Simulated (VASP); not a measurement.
# LiMg2 in VASP: notebook, part 2 of 2

VASP 6.6.1.

**4. Single point, PBEsol**

This run uses another cell than the first one, of 20.55 Å³/atom.

Input file INCAR:

```
ALGO = Fast ; EDIFF = 1E-6
ENCUT = 520 ; GGA = PS
ISIF = 2 ; ISMEAR = 0
LASPH = T ; LCHARG = F
LREAL = F ; LWAVE = F
NBANDS = 10 ; NELM = 80
PREC = Accurate ; SIGMA = 0.1
```

Input file KPOINTS:

```
k-points
0
Gamma
  12 12 12
```

Input file POSCAR:

```
LiMg2
1.0
    5.4301842578     -1.7269174650      0.0000000000
    5.4301842578      1.7269174650      0.0000000000
   -1.0979693164      0.0000000000      3.2863528843
Li Mg
1 2
Direct
    0.5000000000      0.5000000000      0.5000000000
    0.8413175900      0.8413175900      0.8411383200
    0.1586824100      0.1586824100      0.1588616800
```

Potentials or basis: VASP PAW PBE potentials, release 64 (Li_sv, Mg).

Run with:

```sh
cat potpaw_PBE.64/Li_sv/POTCAR potpaw_PBE.64/Mg/POTCAR > POTCAR
mpirun -np 1 vasp_std > vasp.out
```

OUTCAR:

```text
EDIFF = 1E-6
   ENCUT = 520
   GGA = PS
   ISIF = 2
   ISMEAR = 0
   LASPH = T
   LREAL = F
   NELM = 80
   PREC = Accurate

 ion  position               nearest neighbor table
   1  0.500  0.500  0.500-   3 2.94   3 2.94   2 2.94   2 2.94   3 2.94   2 2.94   3 2.94   2 2.94

   2  0.841  0.841  0.841-   1 2.94   1 2.94   1 2.94   1 2.94   3 3.08   3 3.08   3 3.09   3 3.09
                             3 3.27
   3  0.159  0.159  0.159-   1 2.94   1 2.94   1 2.94   1 2.94   2 3.08   2 3.08   2 3.09   2 3.09
                             2 3.27

  LATTYP: Found a base centered monoclinic cell.
 ALAT       =    10.8603685156
 B/A-ratio  =     0.3180218908
 C/A-ratio  =     0.3190423323
 COS(beta)  =    -0.3168818246

  Lattice vectors:

 A1 = (   5.4301842578,  -1.7269174650,   0.0000000000)
 A2 = (   5.4301842578,   1.7269174650,   0.0000000000)
 A3 = (  -1.0979693164,   0.0000000000,   3.2863528843)

Analysis of symmetry for initial positions (statically):
=====================================================================
 Subroutine PRICEL returns:
 Original cell was already a primitive cell.

 Routine SETGRP: Setting up the symmetry group for a
 base centered monoclinic supercell.

 Subroutine GETGRP returns: Found  4 space group operations
 (whereof  4 operations were pure point group operations)
 out of a pool of  4 trial point group operations.

The static configuration has the point symmetry C_2h.

Analysis of symmetry for dynamics (positions and initial velocities):
=====================================================================
 Subroutine PRICEL returns:
 Original cell was already a primitive cell.

 Routine SETGRP: Setting up the symmetry group for a
 base centered monoclinic supercell.

 Subroutine GETGRP returns: Found  4 space group operations
 (whereof  4 operations were pure point group operations)
 out of a pool of  4 trial point group operations.
[... 123 lines left out ...]
     AMIX_MAG =   1.60;   BMIX_MAG =  1.00
  volume/ion in A,a.u.               =      20.55       138.65
  Fermi-wavevector in a.u.,A,eV,Ry     =   0.792801  1.498176  8.551712  0.628533
  Thomas-Fermi vector in A             =   1.898611
   LORBIT       =      0    0 simple, 1 ext, 2 COOP (PROOUT), +10 PAW based schemes
   GGA     = PS    functional components
   LHFCALC =     F    Hartree Fock is set to
   AEXX    =    0.0000 exact exchange contribution
   IVDW    =     0    specifies the selected vdW correction
   LEPSILON=     F    determine dielectric tensor
   LRPA    =     F    only Hartree local field effects (RPA)
 non-spin polarized calculation
 RMM-DIIS sequential band-by-band and
 Gauss-broadening in eV      SIGMA  =   0.10
  energy-cutoff  :      520.00
  volume of cell :       61.64
 maximum number of plane-waves:      1685
   NGX = 21   NGY = 21   NGZ = 13

 number of electron       6.9999999 magnetization

 Free energy of the ion-electron system (eV)
  ---------------------------------------------------
  ext. energy  EPLUGINS =         0.00000000
  ---------------------------------------------------
  free energy    TOTEN  =        -5.59577551 eV

  energy without entropy =       -5.59177611  energy(sigma->0) =       -5.59377581

 E-fermi :   2.1757     XC(G=0):  -8.3173

 val. band max:        2.1726232568   @ k =  -0.3333   0.2500   0.4167
 cond. band min:       2.1760283841   @ k =  -0.1667   0.0000   0.3333
 fundamental gap:      0.0034051273
 Fermi energy:         2.1756948896

 k-point     1 :       0.0000    0.0000    0.0000
  band No.  band energies     occupation
      1     -43.3695      2.00000
      2      -4.0253      2.00000
      3       1.0908      2.00000
      4       1.5416      2.00000
      5       7.9072      0.00000
      6       7.9809      0.00000
      7       8.2590      0.00000
      8       8.2788      0.00000
      9       8.3583      0.00000
     10       9.3552      0.00000
[... 287 lines left out ...]
 k-point    24 :      -0.4167    0.1667    0.0000
  band No.  band energies     occupation
      1     -43.3679      2.00000
      2      -1.3677      2.00000
      3      -0.2296      2.00000
      4       0.5484      2.00000
      5       4.2676      0.00000
      6       6.5791      0.00000
      7       7.9298      0.00000
      8       8.8095      0.00000
      9      10.4206      0.00000
     10      11.4094      0.00000

 [... further k-points ...]
[... 5 lines left out ...]
  --------------------------------------------------------------------------------------
  -------------------------------------------------------------------------------------
  Total        0.1251007     -0.0881646     -0.1218269      0.0000000      0.0000000      0.0497793
  in kB        3.2519200     -2.2917875     -3.1668215      0.0000000      0.0000000      1.2939841
  external PRESSURE =      -0.7355630 kB  Pullay stress =       0.0000000 kB

 VOLUME and BASIS-vectors are now :
 -----------------------------------------------------------------------------
  energy-cutoff  :      520.00
  volume of cell :       61.64
      direct lattice vectors                 reciprocal lattice vectors
     5.430184258 -1.726917465  0.000000000     0.092077907 -0.289533235  0.030763196
     5.430184258  1.726917465  0.000000000     0.092077907  0.289533235  0.030763196
    -1.097969316  0.000000000  3.286352884     0.000000000  0.000000000  0.304288686

 POSITION                                       TOTAL-FORCE (eV/Angst)
 -----------------------------------------------------------------------------------
      4.88120      0.00000      1.64318         0.000000      0.000000      0.000000
      8.21347      0.00000      2.76428        -0.008231      0.000000     -0.001631
      1.54892      0.00000      0.52208         0.008231      0.000000      0.001631
 -----------------------------------------------------------------------------------
    total drift:                                0.000000     -0.000000     -0.000000

  FREE ENERGIE OF THE ION-ELECTRON SYSTEM (eV)
  ---------------------------------------------------
  free  energy   TOTEN  =        -5.5957755076 eV

  energy  without entropy=       -5.5917761055  energy(sigma->0) =       -5.59377581
```

OSZICAR:

```text
N       E                     dE             d eps       ncg     rms          rms(c)
DAV:   1     0.817378121999E+01    0.81738E+01   -0.27174E+03  9520   0.530E+02
DAV:   2    -0.378628421163E+01   -0.11960E+02   -0.11679E+02 11974   0.855E+01
DAV:   3    -0.567597271919E+01   -0.18897E+01   -0.18808E+01 16144   0.213E+01
DAV:   4    -0.572558823281E+01   -0.49616E-01   -0.49586E-01 12606   0.443E+00
DAV:   5    -0.572633480577E+01   -0.74657E-03   -0.74655E-03 12718   0.525E-01    0.129E+00
RMM:   6    -0.562962241395E+01    0.96712E-01   -0.29120E-02 12105   0.554E-01    0.759E-01
RMM:   7    -0.559864459608E+01    0.30978E-01   -0.25469E-02 13708   0.573E-01    0.252E-01
RMM:   8    -0.559564656746E+01    0.29980E-02   -0.33884E-03 14587   0.296E-01    0.230E-02
RMM:   9    -0.559572502063E+01   -0.78453E-04   -0.89420E-04 16029   0.156E-01    0.139E-02
RMM:  10    -0.559575650054E+01   -0.31480E-04   -0.30302E-04 16620   0.855E-02    0.765E-03
RMM:  11    -0.559576876375E+01   -0.12263E-04   -0.95114E-05 16983   0.483E-02    0.445E-03
RMM:  12    -0.559577325226E+01   -0.44885E-05   -0.33372E-05 16220   0.276E-02    0.114E-03
RMM:  13    -0.559577496714E+01   -0.17149E-05   -0.12132E-05 14438   0.170E-02    0.154E-03
RMM:  14    -0.559577550755E+01   -0.54042E-06   -0.45298E-06 13119   0.112E-02
   1 F= -.55957755E+01 E0= -.55937758E+01  d E =-.399940E-02
```

Run time: 10 min. Hardware: 1 thread of AMD EPYC 7R43 (Zen 3), shared host; peak memory 0.41 GiB.

What came out:

```yaml
Free_energy: -5.5958 eV
Largest_force: 0.008 eV/Å
Band_gap_on_the_k_mesh: zero (an odd number of electrons rules out a gap without spin polarisation)
```

Forces in eV/Å, atoms in the order of the input:
```
Li   0.000  0.000  0.000
Mg  -0.008  0.000 -0.002
Mg   0.008  0.000  0.002
```

Caveat: the cutoff is under 1.25 times the usual one of these potentials, so pressure, stress and relaxed cells hold a basis-set (Pulay) error; the PAW data sets were made with another functional, which shifts forces and pressure a little.

**5. Single point, PBEsol (atoms moved at random and the cell strained at random)**

Input file INCAR:

```
  ALGO = Fast
  EDIFF = 1E-6
  ENCUT = 520
  GGA = PS
  ISIF = 2
  ISMEAR = 0
  LASPH = True
  LCHARG = False
  LREAL = False
  LWAVE = False
  NBANDS = 10
  NELM = 100
  PREC = Accurate
  SIGMA = 0.1
```

Input file KPOINTS:

```
k-points
0
Gamma
  10 10 10
```

Input file POSCAR:

```
LiMg2
1.0
    5.4110695892     -1.8009117606     -0.0311525830
    5.3648309508      1.6555172461      0.0083656881
   -1.0963250381      0.0523011650      3.2373463812
Li Mg
1 2
Direct
    0.4830778819      0.5097273964      0.4905383445
    0.8383738594      0.8507233062      0.8405603682
    0.1702219896      0.1456674872      0.1499823969
```

Run with:

```sh
cat potpaw_PBE.64/Li_sv/POTCAR potpaw_PBE.64/Mg/POTCAR > POTCAR
mpirun -np 1 vasp_std > vasp.out
```

Wall time 9.8 min (1 thread of AMD EPYC 7R43 (Zen 3), shared host); peak memory 0.42 GiB.

The run converged. Its results:

- Free energy: -5.5520 eV
- Largest force: 0.174 eV/Å
- Band gap on the k mesh: zero (an odd number of electrons rules out a gap without spin polarisation)

Forces in eV/Å, atoms in the order of the input:
```
Li   0.074 -0.132  0.038
Mg  -0.115 -0.036 -0.059
Mg   0.040  0.168  0.021
```

Levels at points of the mesh, in eV from the Fermi level:
```tsv
k point	band 1	band 2	band 3	band 4	band 5	band 6	band 7	band 8
(0.00, 0.00, 0.00)	-45.52	-6.28	-1.08	-0.66	5.57	5.93	6.10	6.19
(0.50, 0.00, 0.00)	-45.52	-3.40	-2.76	-0.86	0.77	4.38	5.31	7.56
(0.00, 0.50, 0.00)	-45.52	-3.37	-2.66	-1.03	0.54	4.69	5.67	7.45
(0.50, 0.50, 0.00)	-45.52	-5.43	-4.29	4.56	4.89	5.02	5.16	5.34
(0.00, 0.00, 0.50)	-45.52	-3.30	-2.64	-0.92	0.69	4.65	5.61	7.27
(0.50, 0.00, 0.50)	-45.52	-1.11	0.02	0.45	0.56	1.22	2.08	3.95
(0.00, 0.50, 0.50)	-45.52	-0.83	0.16	0.28	0.38	0.82	1.91	4.19
(0.50, 0.50, 0.50)	-45.52	-3.32	-2.66	-0.87	0.76	4.54	5.50	7.36
```

Caveat: the cell differs from its parent crystal (atoms moved at random and the cell strained at random); the cutoff is under 1.25 times the usual one of these potentials, so pressure, stress and relaxed cells hold a basis-set (Pulay) error; the PAW data sets were made with another functional, which shifts forces and pressure a little.

**6. The runs side by side**

```csv
cell,k mesh,gap on the mesh (eV),largest force (eV/Å)
"a = 5.703, b = 5.614, c = 3.418 Å, angles 107.5, 108.3, 35.6°, 3 atoms, atomic positions A",4 × 4 × 4,none,0.18
"a = 5.703, b = 5.614, c = 3.418 Å, angles 107.5, 108.3, 35.6°, 3 atoms, atomic positions A",6 × 6 × 6,none,0.17
"a = 5.698, b = 5.698, c = 3.465 Å, angles 107.6, 107.6, 35.3°, 3 atoms, atomic positions B",12 × 12 × 12,none,0.01
"a = 5.703, b = 5.614, c = 3.418 Å, angles 107.5, 108.3, 35.6°, 3 atoms, atomic positions A",10 × 10 × 10,none,0.17
```

Alike in all rows: task single point; level PBEsol; potentials or basis VASP PAW PBE potentials, release 64 (Li_sv, Mg); no spin polarisation; cutoff (eV) 520; smearing gaussian 0.1 eV.

Caveats: some runs use coarse meshes; the cutoff is under 1.25 times the usual one of these potentials, so pressure, stress and relaxed cells hold a basis-set (Pulay) error; the PAW data sets were made with another functional, which shifts forces and pressure a little.

Absolute energies hang on the potentials; compare differences alone.
